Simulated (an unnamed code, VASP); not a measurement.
# LaCrGe3 in two plane-wave programs, part 3 of 3

Aim: how closely do two programs agree when they are given the same cell, functional and k mesh?

VASP 6.6.1 and the unnamed code.

So far. Step 5 (unnamed code: single point, r2SCAN): The run ends at a pressure of 0.73 GPa, with forces up to 0.12 eV/Å. Step 6 (VASP: single point, r2SCAN): The run ends at a pressure of 0.35 GPa, with forces up to 0.13 eV/Å.

In doubt: warnings of the run leave room for a lower electronic state, so energies may not be the lowest and differences between runs may mislead.

## 8. VASP: single point, PBEsol, DFT+U

Level of this step: PBEsol, DFT+U (Cr d 6 eV), spin-polarised from a ferromagnetic start; plane waves and PAW (La, Ge_d, Cr_pv) (VASP).

With cell and atoms fixed, the geometry can't cause a difference; cores, projectors, grids and the points listed under the comparison can.

Input file INCAR:

```
SYSTEM = LaCrGe3
PREC = Accurate
ENCUT = 400
EDIFF = 1E-06
NELM = 150
ISMEAR = 1
SIGMA = 0.15
LREAL = .FALSE.
ALGO = Normal
GGA = PS
NBANDS = 85
ISPIN = 2
MAGMOM = 0 0 0 0 0 0 0 0 3 3
LDAU = .TRUE.
LDAUTYPE = 2
LDAUL = -1 -1 2
LDAUU = 0 0 6
LDAUJ = 0 0 0
LDAUPRINT = 1
LASPH = .TRUE.
LMAXMIX = 6
AMIX = 0.2
BMIX = 1E-04
AMIX_MAG = 0.8
BMIX_MAG = 1E-04
LORBIT = 11
LWAVE = .FALSE.
LCHARG = .FALSE.
KPAR = 8
```

Input file POSCAR:

```
LaCrGe3
1.0
    6.2004000000      0.0000000000      0.0000000000
   -3.1002000000      5.3697039136      0.0000000000
    0.0000000000      0.0000000000      5.7660000000
La Ge Cr
2 6 2
Direct
    0.6666666667      0.3333333333      0.2500000000
    0.3333333333      0.6666666667      0.7500000000
    0.3866999999      0.1933499999      0.7500000000
    0.1933499999      0.8066500001      0.2500000000
    0.8066500001      0.6133000001      0.7500000000
    0.6133000001      0.8066500001      0.2500000000
    0.8066500001      0.1933499999      0.7500000000
    0.1933499999      0.3866999999      0.2500000000
    0.0000000000      0.0000000000      0.5000000000
    0.0000000000      0.0000000000      0.0000000000
```

Input file KPOINTS:

```
Automatic mesh
0
Gamma
6 6 6
0 0 0
```

The projector-augmented-wave data sets are La, Ge_d and Cr_pv (PBE family, release 64).

On the command line:

```sh
mpirun -np 8 vasp_std
```

Numbers of over 12 decimals in the logs are rounded to 6 here.

The program printed:

```text
[banner, memory and clock lines left out]
running    8 mpi-ranks, on    1 nodes
[...]
[... a notice as in an earlier step ...]

 [... a notice as in an earlier step ...]

 LDA part: xc-table for (Slater+PW92), standard interpolation
 POSCAR, INCAR and KPOINTS ok, starting setup
[...]
entering main loop
       N       E                     dE             d eps       ncg     rms          rms(c)
DAV:   1     0.161184103229E+04    0.16118E+04   -0.43963E+04 11030   0.319E+03
DAV:   2     0.395057313973E+03   -0.12168E+04   -0.11234E+04  9544   0.868E+02
DAV:   3     0.800095982702E+01   -0.38706E+03   -0.36007E+03  9672   0.279E+02
DAV:   4    -0.541455785982E+02   -0.62147E+02   -0.58091E+02 13109   0.107E+02
[...]
DAV:  21    -0.567541707569E+02   -0.31375E-06   -0.30832E-05 14256   0.279E-02    0.905E-03
DAV:  22    -0.567541718873E+02   -0.11305E-05   -0.62467E-06 11496   0.101E-02    0.539E-03
DAV:  23    -0.567541721637E+02   -0.27636E-06   -0.10880E-06  7576   0.530E-03
   1 F= -.56754172E+02 E0= -.56754972E+02  d E =0.239930E-02  mag=     6.2861
```

Parts of OUTCAR (step 8):

```text
  Total        4.7492162      4.7492162      9.2375056      0.0000000      0.0000000      0.0000000
  in kB       39.6358191     39.6358191     77.0940057      0.0000000      0.0000000      0.0000000
  external PRESSURE =      52.1218813 kB  Pullay stress =       0.0000000 kB

 POSITION                                       TOTAL-FORCE (eV/Angst)
 -----------------------------------------------------------------------------------
      3.10020      1.78990      1.44150         0.000000      0.000000      0.000000
     -0.00000      3.57980      4.32450         0.000000     -0.000000      0.000000
      1.79827      1.03823      4.32450         0.978319      0.564833      0.000000
     -1.30193      4.33147      1.44150         0.978319     -0.564833      0.000000
      3.10020      3.29324      4.32450         0.000000     -1.129666      0.000000
      1.30193      4.33147      1.44150        -0.978319     -0.564833     -0.000000
      4.40213      1.03823      4.32450        -0.978319      0.564833      0.000000
     -0.00000      2.07646      1.44150        -0.000000      1.129666     -0.000000
      0.00000      0.00000      2.88300         0.000000      0.000000      0.000000
      0.00000      0.00000      0.00000         0.000000      0.000000      0.000000
 -----------------------------------------------------------------------------------
    total drift:                               -0.000000      0.000000      0.000000

  FREE ENERGIE OF THE ION-ELECTRON SYSTEM (eV)
  ---------------------------------------------------
  free  energy   TOTEN  =       -56.7541721637 eV

  energy  without entropy=      -56.7565714591  energy(sigma->0) =      -56.75497193

 magnetization (x)
# of ion       s       p       d       f       tot
--------------------------------------------------
    1       -0.006  -0.011  -0.096  -0.038  -0.151
    2       -0.006  -0.011  -0.096  -0.038  -0.151
    3       -0.020  -0.102   0.009   0.000  -0.112
    4       -0.020  -0.102   0.009   0.000  -0.112
    5       -0.020  -0.102   0.009   0.000  -0.112
    6       -0.020  -0.102   0.009   0.000  -0.112
    7       -0.020  -0.102   0.009   0.000  -0.112
    8       -0.020  -0.102   0.009   0.000  -0.112
    9        0.027   0.042   3.744   0.000   3.812
   10        0.027   0.042   3.744   0.000   3.812
--------------------------------------------------
tot         -0.077  -0.548   7.352  -0.077   6.650

[... 2 parts as in an earlier step ...]

[... 1 further part left out ...]
[key lines of the parts left out:]
E-fermi :   8.5430
```

The run ends at a pressure of 5.21 GPa, with forces up to 1.1 eV/Å.

## 9. The unnamed code: single point, PBEsol, DFT+U

The same cell, functional, mesh and smearing now go to the unnamed code, which takes its cutoff from its data sets.

Input file input.yaml:

```yaml
crystal:
  lattice:
    - [6.2004, 0.0, 0.0]
    - [-3.1002, 5.3697039136, 0.0]
    - [0.0, 0.0, 5.766]
  atoms:
    - { symbol: La, position: [0.6666666667, 0.3333333333, 0.25] }
    - { symbol: La, position: [0.3333333333, 0.6666666667, 0.75] }
    - { symbol: Ge, position: [0.3866999999, 0.1933499999, 0.75] }
    - { symbol: Ge, position: [0.1933499999, 0.8066500001, 0.25] }
    - { symbol: Ge, position: [0.8066500001, 0.6133000001, 0.75] }
    - { symbol: Ge, position: [0.6133000001, 0.8066500001, 0.25] }
    - { symbol: Ge, position: [0.8066500001, 0.1933499999, 0.75] }
    - { symbol: Ge, position: [0.1933499999, 0.3866999999, 0.25] }
    - { symbol: Cr, position: [0.0, 0.0, 0.5], spin: 3.0 }
    - { symbol: Cr, position: [0.0, 0.0, 0.0], spin: 3.0 }
hamiltonian:
  xc: pbesol
  pseudopotentials: { kind: paw }
  hubbard: { sites: [{ species: Cr, l: d, u_eff: 6.0 }] }
magnetization:
  spin_polarized: true
kpoints:
  mp_grid: { grid: [6, 6, 6] }
scf:
  occupations: { method: methfessel_paxton, width: 0.15 }
  n_extra_bands: 11
output:
  forces: true
  stress: true
  eigenvalues: true
  write_density: true
  write_potential: true
  elf: true
  volumetric_format: npy
```

On the command line:

```sh
dft run input.yaml --threads 4 --pin off --max-ram 9216MiB --backend cpu --events-out ev --progress --plain --runs-dir out
```

The program printed:

```text
[...]
La: projections on atomic orbitals take those of the free atom [Kr 4d10] 4f0 5s2 5p6 5d1 6s2, of charge +0.00 (hamiltonian.pseudopotentials.projection_atoms); the dataset's partial waves leave at most 1.9e-5 of an orbital's norm unspanned inside its sphere
[...]
k-point 1 ↑: bands = [... 63 lower, 10.2453, 11.4519, 11.4519, 11.5791, 11.5791, 11.7404, 12.8690, 13.1922, ... 7 higher]
  k-point 2 ↑: bands = [... 63 lower, 10.0339, 11.4626, 11.4626, 11.6560, 11.6560, 11.6630, 11.7804, 14.0708, ... 7 higher]
  k-point 27 ↓: bands = [... 63 lower, 12.7224, 13.8958, 13.8958, 13.9438, 13.9438, 14.3968, 14.3968, 15.4770, ... 7 higher]
Occupation matrices written to <dir>
[key lines of the parts left out:]
SCF converged after 17 iterations
Magnetization: 6.5162 μB (70.2581 up, 63.7419 down)
Free energy (F): -44539.073265 eV
Fermi energy:    13.317774 eV
P = ⅓ Tr σ = 7.0127 GPa (70.127 kbar)
```

Run time: 39 s. Hardware: 4 threads of Arm Neoverse V2, shared host; peak memory 1.4 GiB; 2.5 min of CPU time.

The run ends at a pressure of 7.01 GPa, with forces up to 1.4 eV/Å.

## 10. Differences

What differs besides the data sets and the points named for the pairs above, as far as they apply: U acts on the PAW sphere in VASP and on atomic orbitals in the unnamed code, so only states and trends compare. Total energies have different zeros and are not compared.

The two programs side by side:

```
           quantity  unnamed  VASP  difference
     pressure (GPa)    7.01   5.21       +1.80
  total moment (μB)    6.52   6.29       +0.23
moment on Cr10 (μB)    3.64   3.81       -0.17
 moment on Cr9 (μB)    3.64   3.81       -0.17
 moment on La1 (μB)   -0.14  -0.15       +0.01
 moment on La2 (μB)   -0.14  -0.15       +0.01
 moment on Ge5 (μB)   -0.10  -0.11       +0.01
 moment on Ge6 (μB)   -0.10  -0.11       +0.01
 moment on Ge3 (μB)   -0.10  -0.11       +0.01
 moment on Ge4 (μB)   -0.10  -0.11       +0.01
```

Forces (eV/Å; atoms numbered as in POSCAR):

```csv
atom,"unnamed code x, y, z","VASP x, y, z"
La1,"0.000, 0.000, 0.000","0.000, 0.000, 0.000"
La2,"0.000, 0.000, 0.000","0.000, 0.000, 0.000"
Ge3,"1.219, 0.704, 0.000","0.978, 0.565, 0.000"
Ge4,"1.219, -0.704, 0.000","0.978, -0.565, 0.000"
Ge5,"0.000, -1.408, 0.000","0.000, -1.130, 0.000"
Ge6,"-1.219, -0.704, 0.000","-0.978, -0.565, 0.000"
Ge7,"-1.219, 0.704, 0.000","-0.978, 0.565, 0.000"
Ge8,"0.000, 1.408, 0.000","0.000, 1.130, 0.000"
Cr9,"0.000, 0.000, 0.000","0.000, 0.000, 0.000"
Cr10,"0.000, 0.000, 0.000","0.000, 0.000, 0.000"
```

The forces differ by 124 meV/Å r.m.s., which is 24.6 % of the r.m.s. force of 0.51 eV/Å (both taken over all components).

## 11. What came out

* difference in moment on Cr10 (single point, PBEsol): -0.090 μB
* r.m.s. force difference (single point, r2SCAN): 1.9 meV/Å
* difference in total moment (single point, PBEsol, DFT+U): 0.23 μB

In words: The r.m.s. force difference is 1.9 meV/Å (single point, r2SCAN), within the 12 meV/Å picked in this series as the mark of a large difference. 1 further run on this material is not shown. How closely two codes agree says nothing of how well the functional describes the real material.

[Lines on the potential files, build, host, timing and source positions are cut from VASP's logs without a mark.]

[Logs are printed without paths, hosts, clocks, repeated set-up lines and the standing remarks that a program may print on its own settings, such as how far it seeks lower states.]

[Hosts, paths, dates, database ids (printed as entryN), source tags and the programs' standing remarks are cut or masked in the printed files.]
